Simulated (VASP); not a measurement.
# YIn3 (Pm-3m) in VASP: further runs

The runs below take YIn3 through single point, with r2SCAN.

All numbers are computed with VASP 6.6.1; they aren't measurements. Logs are shortened: lines on timing, memory, paths and dates and some standing lists are left out, and cuts for length are marked.

## Step 1: The cell of the first run

The structure is cubic, space group Pm-3m (No. 221). The conventional cell has a = 4.408 Å, b = 4.408 Å, c = 4.408 Å, α = 90.00°, β = 90.00°, γ = 90.00°. Y (site symmetry m-3m) has 12 In at 3.12 Å within 4.1 Å. Within 4.1 Å of In (site symmetry 4/mmm) lie 4 Y at 3.12 Å and 8 In at 3.12 Å.

## Step 2: Single point, r2SCAN

POSCAR reads:

```
YIn3
1.0
    4.4081062685      0.0000000000      0.0000000000
    0.0000000000      4.4081062685      0.0000000000
    0.0000000000      0.0000000000      4.4081062685
Y In
1 3
Direct
    0.0000000000      0.0000000000      0.0000000000
    0.0000000000      0.5000000000      0.5000000000
    0.5000000000      0.0000000000      0.5000000000
    0.5000000000      0.5000000000      0.0000000000
```

INCAR.step1 reads:

```
ALGO = Normal
EDIFF = 1E-4
ENCUT = 520
GGA = PE
ISMEAR = -1
LASPH = True
LCHARG = False
LREAL = False
LWAVE = True
NBANDS = 33
NELM = 100
PREC = Accurate
SIGMA = 0.15
```

INCAR.step2 reads:

```
ALGO = Normal
EDIFF = 1E-7
ENCUT = 520
ISIF = 2
ISMEAR = -1
ISTART = 1
LASPH = True
LCHARG = False
LMIXTAU = True
LREAL = False
LWAVE = False
METAGGA = R2SCAN
NBANDS = 33
NELM = 100
PREC = Accurate
SIGMA = 0.15
```

KPOINTS reads:

```
k-points
0
Gamma
  5 5 5
```

Potentials or basis: VASP PAW PBE potentials, release 64 (Y_sv, In_d).

Command:

```console
cat potpaw_PBE.64/Y_sv/POTCAR potpaw_PBE.64/In_d/POTCAR > POTCAR
cp INCAR.step1 INCAR
mpirun -np 1 vasp_std > vasp.out
cp INCAR.step2 INCAR
mpirun -np 1 vasp_std > vasp.out
```

OUTCAR:

```text
EDIFF = 1E-7
   ENCUT = 520
   ISIF = 2
   ISMEAR = -1
   ISTART = 1
   LASPH = True
   LREAL = False
   METAGGA = R2SCAN
   NELM = 100
   PREC = Accurate

 ion  position               nearest neighbor table
   1  0.000  0.000  0.000-   2 3.12   3 3.12   4 3.12   2 3.12   3 3.12   2 3.12   4 3.12   2 3.12
                             3 3.12   4 3.12   3 3.12   4 3.12
   2  0.000  0.500  0.500-   1 3.12   3 3.12   4 3.12   1 3.12   4 3.12   1 3.12   3 3.12   1 3.12
                             3 3.12   4 3.12   4 3.12   3 3.12
   3  0.500  0.000  0.500-   1 3.12   2 3.12   4 3.12   1 3.12   4 3.12   2 3.12   4 3.12   4 3.12
                             1 3.12   2 3.12   1 3.12   2 3.12
   4  0.500  0.500  0.000-   1 3.12   2 3.12   3 3.12   2 3.12   3 3.12   1 3.12   3 3.12   3 3.12
                             1 3.12   2 3.12   2 3.12   1 3.12

  LATTYP: Found a simple cubic cell.
 ALAT       =     4.4081062685

  Lattice vectors:

 A1 = (   4.4081062685,   0.0000000000,   0.0000000000)
 A2 = (   0.0000000000,   4.4081062685,   0.0000000000)
 A3 = (   0.0000000000,   0.0000000000,   4.4081062685)

Analysis of symmetry for initial positions (statically):
=====================================================================
 Subroutine PRICEL returns:
 Original cell was already a primitive cell.

 Routine SETGRP: Setting up the symmetry group for a
 simple cubic supercell.

 Subroutine GETGRP returns: Found 48 space group operations
 (whereof 48 operations were pure point group operations)
 out of a pool of 48 trial point group operations.

The static configuration has the point symmetry O_h .

Analysis of symmetry for dynamics (positions and initial velocities):
=====================================================================
 Subroutine PRICEL returns:
 Original cell was already a primitive cell.

 Routine SETGRP: Setting up the symmetry group for a
 simple cubic supercell.

 Subroutine GETGRP returns: Found 48 space group operations
 (whereof 48 operations were pure point group operations)
 out of a pool of 48 trial point group operations.

The dynamic configuration has the point symmetry O_h .

 Subroutine INISYM returns: Found 48 space group operations
 (whereof 48 operations are pure point group operations),
 and found     1 'primitive' translations

----------------------------------------------------------------------------------------

                                     Primitive cell

  volume of cell :      85.6557

  direct lattice vectors                    reciprocal lattice vectors
     4.408106269  0.000000000  0.000000000     0.226854785  0.000000000  0.000000000
     0.000000000  4.408106269  0.000000000     0.000000000  0.226854785  0.000000000
     0.000000000  0.000000000  4.408106269     0.000000000  0.000000000  0.226854785

  length of vectors
     4.408106269  4.408106269  4.408106269     0.226854785  0.226854785  0.226854785

  position of ions in fractional coordinates (direct lattice)
     0.000000000  0.000000000  0.000000000
     0.000000000  0.500000000  0.500000000
     0.500000000  0.000000000  0.500000000
     0.500000000  0.500000000  0.000000000

  ion indices of the primitive-cell ions
   primitive index   ion index
                 1           1
                 2           2
                 3           3
                 4           4

----------------------------------------------------------------------------------------

 KPOINTS: k-points

Automatic generation of k-mesh.
 Grid dimensions read from file:
 generate k-points for:    5    5    5

 Generating k-lattice:

  Cartesian coordinates                     Fractional coordinates (reciprocal lattice)
     0.045370957  0.000000000  0.000000000     0.200000000  0.000000000  0.000000000
     0.000000000  0.045370957  0.000000000     0.000000000  0.200000000  0.000000000
     0.000000000  0.000000000  0.045370957     0.000000000  0.000000000  0.200000000

  Length of vectors
     0.045370957  0.045370957  0.045370957

  Shift w.r.t. Gamma in fractional coordinates (k-lattice)
     0.000000000  0.000000000  0.000000000

 Subroutine IBZKPT returns following result:
 ===========================================

 Found     10 irreducible k-points:

 Following reciprocal coordinates:
            Coordinates               Weight
  0.000000  0.000000  0.000000      1.000000
  0.200000  0.000000  0.000000      6.000000
  0.400000  0.000000  0.000000      6.000000
  0.200000  0.200000  0.000000     12.000000
  0.400000  0.200000  0.000000     24.000000
  0.400000  0.400000  0.000000     12.000000
  0.200000  0.200000  0.200000      8.000000
  0.400000  0.200000  0.200000     24.000000
  0.400000  0.400000  0.200000     24.000000
  0.400000  0.400000  0.400000      8.000000
   k-points           NKPTS =     10   k-points in BZ     NKDIM =     10   number of bands    NBANDS=     33
   number of dos      NEDOS =    301   number of ions     NIONS =      4
   total plane-waves  NPLWV =  46656
   dimension x,y,z NGX =    36 NGY =   36 NGZ =   36
   dimension x,y,z NGXF=    72 NGYF=   72 NGZF=   72
   ions per type =               1   3
   NGX,Y,Z   is equivalent  to a cutoff of  13.58, 13.58, 13.58 a.u.
   NGXF,Y,Z  is equivalent  to a cutoff of  27.15, 27.15, 27.15 a.u.
 SYSTEM =  unknown system
   PREC   = accura    normal or accurate (medium, high low for compatibility)
   ISTART =      1    job   : 0-new  1-cont  2-samecut
   ICHARG =      0    charge: 1-file 2-atom 10-const
   ISPIN  =      1    spin polarized calculation?
   LNONCOLLINEAR =      F non collinear calculations
   LSORBIT =      F    spin-orbit coupling
   LASPH  =      T    aspherical Exc in radial PAW
   ENCUT  =  520.0 eV  38.22 Ry    6.18 a.u.   8.20  8.20  8.20*2*pi/ulx,y,z
   NELM   =    100;   NELMIN=  2; NELMDL=  0     # of ELM steps
   EDIFF  = 0.1E-06   stopping-criterion for ELM
   LREAL  =      F    real-space projection
   EDIFFG = 0.1E-05   stopping-criterion for IOM
   NSW    =      0    number of steps for IOM
   IBRION =     -1    ionic relax: 0-MD 1-quasi-New 2-CG
   NFREE  =      0    steps in history (QN), initial steepest desc. (CG)
   ISIF   =      2    stress and relaxation
   ISYM   =      2    0-nonsym 1-usesym 2-fastsym
   POTIM  = 0.5000    time-step for ionic-motion
   TEBEG  =    0.0;   TEEND  =   0.0 temperature during run
   PSTRESS=    0.0 pullay stress
   NELECT =      50.0000    total number of electrons
   NUPDOWN=      -1.0000    fix difference up-down
   EMIN   =  10.00;   EMAX   =-10.00  energy-range for DOS
   EFERMI =   0.00;   METHOD = LEGACY
   ISMEAR =    -1;   SIGMA  =   0.15  broadening in eV -4-tet -1-fermi 0-gaus
   EFERMI_NEDOS =   21; number of points for ismear=-14 and -15
   IALGO  =     38    algorithm
   IMIX   =      4    mixing-type and parameters
     AMIX     =   0.40;   BMIX     =  1.00
     AMIX_MAG =   1.60;   BMIX_MAG =  1.00
  volume/ion in A,a.u.               =      21.41       144.51
  Fermi-wavevector in a.u.,A,eV,Ry     =   1.368189  2.585502 25.469307  1.871941
  Thomas-Fermi vector in A             =   2.494175
   LORBIT       =      0    0 simple, 1 ext, 2 COOP (PROOUT), +10 PAW based schemes
   METAGGA = R2SCAN    functional components
   LHFCALC =     F    Hartree Fock is set to
   AEXX    =    0.0000 exact exchange contribution
   IVDW    =     0    specifies the selected vdW correction
   LEPSILON=     F    determine dielectric tensor
   LRPA    =     F    only Hartree local field effects (RPA)
 non-spin polarized calculation
  energy-cutoff  :      520.00
  volume of cell :       85.66
 maximum number of plane-waves:      2325
 NGX is ok and might be reduce to    36
   NGX = 17   NGY = 17   NGZ = 17

 number of electron      49.9999978 magnetization

 Free energy of the ion-electron system (eV)
  ---------------------------------------------------
  ext. energy  EPLUGINS =         0.00000000
  ---------------------------------------------------
  free energy    TOTEN  =       -89.81432849 eV

  energy without entropy =      -89.72357466  energy(sigma->0) =      -89.76895158

 E-fermi :   8.9907     XC(G=0): -12.1850

 val. band max:        8.7029140396   @ k =   0.4000   0.0000   0.0000
 cond. band min:       9.1747184968   @ k =   0.2000   0.2000   0.0000
 fundamental gap:      0.4718044572
 Fermi energy:         8.9906663231

 k-point     1 :       0.0000    0.0000    0.0000
  band No.  band energies     occupation
      1     -34.9768      2.00000
      2     -14.4324      2.00000
      3     -14.4323      2.00000
      4     -14.4323      2.00000
      5      -6.7725      2.00000
      6      -6.7725      2.00000
[... 25 lines left out ...]
     32      13.3691      0.00000
     33      13.7899      0.00000

 k-point     2 :       0.2000    0.0000    0.0000
  band No.  band energies     occupation
      1     -34.9760      2.00000
      2     -14.4615      2.00000
      3     -14.4351      2.00000
      4     -14.4351      2.00000
      5      -6.7535      2.00000
      6      -6.7039      2.00000
[... 25 lines left out ...]
     32      14.4846      0.00000
     33      14.5362      0.00000

 k-point     3 :       0.4000    0.0000    0.0000
  band No.  band energies     occupation
      1     -34.9747      2.00000
      2     -14.5079      2.00000
      3     -14.4395      2.00000
      4     -14.4395      2.00000
      5      -6.7190      2.00000
      6      -6.5720      2.00000
[... 25 lines left out ...]
     32      13.8972      0.00000
     33      13.8972      0.00000

 k-point     4 :       0.2000    0.2000    0.0000
  band No.  band energies     occupation
      1     -34.9752      2.00000
      2     -14.4666      2.00000
      3     -14.4555      2.00000
      4     -14.4376      2.00000
      5      -6.7007      2.00000
      6      -6.6862      2.00000
[... 169 lines left out ...]
     32      14.6002      0.00000
     33      15.1391      0.00000

 k-point     9 :       0.4000    0.4000    0.2000
  band No.  band energies     occupation
      1     -34.9724      2.00000
      2     -14.4911      2.00000
      3     -14.4863      2.00000
      4     -14.4575      2.00000
      5      -6.5947      2.00000
      6      -6.5310      2.00000
[... 25 lines left out ...]
     32      14.2179      0.00000
     33      15.7727      0.00000

 k-point    10 :       0.4000    0.4000    0.4000
  band No.  band energies     occupation
      1     -34.9716      2.00000
      2     -14.4832      2.00000
      3     -14.4771      2.00000
      4     -14.4771      2.00000
      5      -6.6141      2.00000
      6      -6.5659      2.00000
[... 25 lines left out ...]
     32      14.4193      0.00000
     33      17.7291      0.00000

------------------------ aborting loop because EDIFF is reached ----------------------------------------

  FORCE on cell =-STRESS in cart. coord.  units (eV):
  Direction    XX          YY          ZZ          XY          YZ          ZX
  --------------------------------------------------------------------------------------
  -------------------------------------------------------------------------------------
  Total        6.1769255      6.1769255      6.1769255      0.0000000      0.0000000      0.0000000
  in kB      115.5385136    115.5385136    115.5385136      0.0000000      0.0000000      0.0000000
  external PRESSURE =     115.5385136 kB  Pullay stress =       0.0000000 kB

 VOLUME and BASIS-vectors are now :
 -----------------------------------------------------------------------------
  energy-cutoff  :      520.00
  volume of cell :       85.66
      direct lattice vectors                 reciprocal lattice vectors
     4.408106269  0.000000000  0.000000000     0.226854785  0.000000000  0.000000000
     0.000000000  4.408106269  0.000000000     0.000000000  0.226854785  0.000000000
     0.000000000  0.000000000  4.408106269     0.000000000  0.000000000  0.226854785

 POSITION                                       TOTAL-FORCE (eV/Angst)
 -----------------------------------------------------------------------------------
      0.00000      0.00000      0.00000         0.000000      0.000000      0.000000
      0.00000      2.20405      2.20405         0.000000      0.000000      0.000000
      2.20405      0.00000      2.20405         0.000000      0.000000      0.000000
      2.20405      2.20405      0.00000         0.000000      0.000000      0.000000
 -----------------------------------------------------------------------------------
    total drift:                                0.000000      0.000000      0.000000

  FREE ENERGIE OF THE ION-ELECTRON SYSTEM (eV)
  ---------------------------------------------------
  free  energy   TOTEN  =       -89.8143284949 eV

  energy  without entropy=      -89.7235746601  energy(sigma->0) =      -89.76895158
```

Wall time 1.9 min (1 thread of Intel Xeon Platinum 8488C (Sapphire Rapids), shared host); peak memory 0.23 GiB.

What came out:

- Free energy: -89.8143 eV
- Pressure: 11.6 GPa
- Band gap on the k mesh: zero (bands 25 and 26 overlap by 2.60 eV)

Caveat: the cell stands under pressure; the PAW data sets were made with another functional, which shifts forces and pressure a little; spin-orbit coupling is left out, which moves the levels of the heavy elements.

## Step 3: Single point, r2SCAN

This run uses another cell than the first one, of 22.39 Å³/atom.

POSCAR reads:

```
YIn3
1.0
    4.4739086006      0.0000000000      0.0000000000
    0.0000000000      4.4739086006      0.0000000000
    0.0000000000      0.0000000000      4.4739086006
Y In
1 3
Direct
    0.0000000000      0.0000000000      0.0000000000
    0.0000000000      0.5000000000      0.5000000000
    0.5000000000      0.0000000000      0.5000000000
    0.5000000000      0.5000000000      0.0000000000
```

INCAR.step1 reads:

```
PREC = Accurate ; ENCUT = 520
ISMEAR = -1 ; SIGMA = 0.15
LREAL = False ; LASPH = True
NELM = 100 ; NBANDS = 33
GGA = PE ; ALGO = Normal
EDIFF = 1E-4 ; LWAVE = True
LCHARG = False
```

INCAR.step2 reads:

```
PREC = Accurate ; ENCUT = 520
EDIFF = 1E-6 ; ISMEAR = -1
SIGMA = 0.15 ; LREAL = False
LASPH = True ; NELM = 100
ALGO = Normal ; ISIF = 2
LWAVE = False ; LCHARG = False
METAGGA = R2SCAN ; LMIXTAU = True
NBANDS = 33 ; ISTART = 1
```

KPOINTS reads:

```
Automatic mesh
0
Gamma
  5 5 5
```

Potentials or basis: VASP PAW PBE potentials, release 64 (Y_sv, In_d).

Command:

```console
cat potpaw_PBE.64/Y_sv/POTCAR potpaw_PBE.64/In_d/POTCAR > POTCAR
cp INCAR.step1 INCAR
mpirun -np 1 vasp_std > vasp.out
cp INCAR.step2 INCAR
mpirun -np 1 vasp_std > vasp.out
```

Wall time 1.8 min (1 thread of Intel Xeon Platinum 8488C (Sapphire Rapids), shared host); peak memory 0.23 GiB.

Results (log left out):

| Property | Result |
| --- | --- |
| Free energy | -90.0407 eV |
| Pressure | 7.1 GPa |
| Band gap on the k mesh | zero (bands 25 and 26 overlap by 2.43 eV) |

Levels at points of the mesh, in eV from the Fermi level:
```
           k point  band 21  band 22  band 23  band 24  band 25  band 26  band 27  band 28  band 29  band 30
(0.00, 0.00, 0.00)    -2.91    -2.91    -1.95    -1.95    -1.95     2.36     2.36     2.36     3.37     4.30
```

Caveat: the cell stands under pressure; the PAW data sets were made with another functional, which shifts forces and pressure a little; spin-orbit coupling is left out, which moves the levels of the heavy elements.

## Step 4: Single point, r2SCAN

This run uses another cell than the first one, of 23.36 Å³/atom.

POSCAR reads:

```
YIn3
1.0
    4.5378302168      0.0000000000      0.0000000000
    0.0000000000      4.5378302168      0.0000000000
    0.0000000000      0.0000000000      4.5378302168
Y In
1 3
Direct
    0.0000000000      0.0000000000      0.0000000000
    0.0000000000      0.5000000000      0.5000000000
    0.5000000000      0.0000000000      0.5000000000
    0.5000000000      0.5000000000      0.0000000000
```

INCAR.step1 reads:

```
SYSTEM = YIn3
  ALGO = Normal
  EDIFF = 1E-4
  ENCUT = 520
  GGA = PE
  ISMEAR = -1
  LASPH = .True.
  LCHARG = .False.
  LREAL = .False.
  LWAVE = .True.
  NBANDS = 33
  NELM = 100
  PREC = Accurate
  SIGMA = 0.15
```

INCAR.step2 reads:

```
SYSTEM = YIn3
  ALGO = Normal
  EDIFF = 1E-7
  ENCUT = 520
  ISIF = 2
  ISMEAR = -1
  ISTART = 1
  LASPH = .True.
  LCHARG = .False.
  LMIXTAU = .True.
  LREAL = .False.
  LWAVE = .False.
  METAGGA = R2SCAN
  NBANDS = 33
  NELM = 100
  PREC = Accurate
  SIGMA = 0.15
```

KPOINTS reads:

```
k-points
0
Gamma
  5 5 5
  0 0 0
```

Command:

```console
cat potpaw_PBE.64/Y_sv/POTCAR potpaw_PBE.64/In_d/POTCAR > POTCAR
cp INCAR.step1 INCAR
mpirun -np 1 vasp_std > vasp.out
cp INCAR.step2 INCAR
mpirun -np 1 vasp_std > vasp.out
```

It took 2.1 min on 1 thread of Intel Xeon Platinum 8488C (Sapphire Rapids), shared host; peak memory 0.23 GiB.

Results (log left out):

```
Free energy            : -90.1701 eV
Pressure               : 3.5 GPa
Band gap on the k mesh : zero (bands 25 and 26 overlap by 2.27 eV)
```

Levels at points of the mesh, in eV from the Fermi level:
```csv
k point,band 21,band 22,band 23,band 24,band 25,band 26,band 27,band 28,band 29,band 30
"(0.00, 0.00, 0.00)",-2.88,-2.88,-1.85,-1.85,-1.85,2.31,2.31,2.31,3.28,4.23
```

Caveat: the cell stands under pressure; the PAW data sets were made with another functional, which shifts forces and pressure a little; spin-orbit coupling is left out, which moves the levels of the heavy elements.

## Step 5: Single point, r2SCAN

This run uses another cell than the first one, of 24.33 Å³/atom.

POSCAR reads:

```
YIn3
1.0
    4.6000000000      0.0000000000      0.0000000000
    0.0000000000      4.6000000000      0.0000000000
    0.0000000000      0.0000000000      4.6000000000
Y In
1 3
Direct
    0.0000000000      0.0000000000      0.0000000000
    0.0000000000      0.5000000000      0.5000000000
    0.5000000000      0.0000000000      0.5000000000
    0.5000000000      0.5000000000      0.0000000000
```

INCAR.step1 reads:

```
  PREC = Accurate
  ENCUT = 520
  ISMEAR = -1
  SIGMA = 0.15
  LREAL = F
  LASPH = T
  NELM = 60
  NBANDS = 33
  GGA = PE
  ALGO = Normal
  EDIFF = 1E-4
  LWAVE = T
  LCHARG = F
```

INCAR.step2 reads:

```
  PREC = Accurate
  ENCUT = 520
  EDIFF = 1E-7
  ISMEAR = -1
  SIGMA = 0.15
  LREAL = F
  LASPH = T
  NELM = 60
  ALGO = Normal
  ISIF = 2
  LWAVE = F
  LCHARG = F
  METAGGA = R2SCAN
  LMIXTAU = T
  NBANDS = 33
  ISTART = 1
```

KPOINTS reads:

```
Automatic mesh
0
Gamma
  5 5 5
```

Command:

```console
cat potpaw_PBE.64/Y_sv/POTCAR potpaw_PBE.64/In_d/POTCAR > POTCAR
cp INCAR.step1 INCAR
mpirun -np 1 vasp_std > vasp.out
cp INCAR.step2 INCAR
mpirun -np 1 vasp_std > vasp.out
```

It took 2.3 min on 1 thread of Intel Xeon Platinum 8488C (Sapphire Rapids), shared host; peak memory 0.23 GiB.

It converged, with:

* Free energy: -90.2224 eV
* Pressure: 0.7 GPa
* Band gap on the k mesh: zero (bands 25 and 26 overlap by 2.12 eV)

Levels at points of the mesh, in eV from the Fermi level:
```
           k point  band 22  band 23  band 24  band 25  band 26  band 27  band 28  band 29
(0.00, 0.00, 0.00)    -2.86    -1.75    -1.75    -1.75     2.26     2.26     2.26     3.19
```

Caveat: the PAW data sets were made with another functional, which shifts forces and pressure a little; spin-orbit coupling is left out, which moves the levels of the heavy elements.

## Step 6: Summary

```csv
cell,gap on the mesh (eV),pressure (GPa)
"a = 4.408 Å, 4 atoms",none,11.6
"a = 4.474 Å, 4 atoms",none,7.1
"a = 4.538 Å, 4 atoms",none,3.5
"a = 4.600 Å, 4 atoms",none,0.7
```

Alike in all rows: task single point; level r2SCAN; potentials or basis VASP PAW PBE potentials, release 64 (Y_sv, In_d); no spin polarisation; k mesh 5 × 5 × 5; cutoff (eV) 520; smearing fermi-dirac 0.15 eV.

Caveats: the PAW data sets were made with another functional, which shifts forces and pressure a little; spin-orbit coupling is left out, which moves the levels of the heavy elements; the cell stands under pressure (at least some runs).

Total energies depend on the potentials used, so only differences within one code and one set of settings carry meaning.
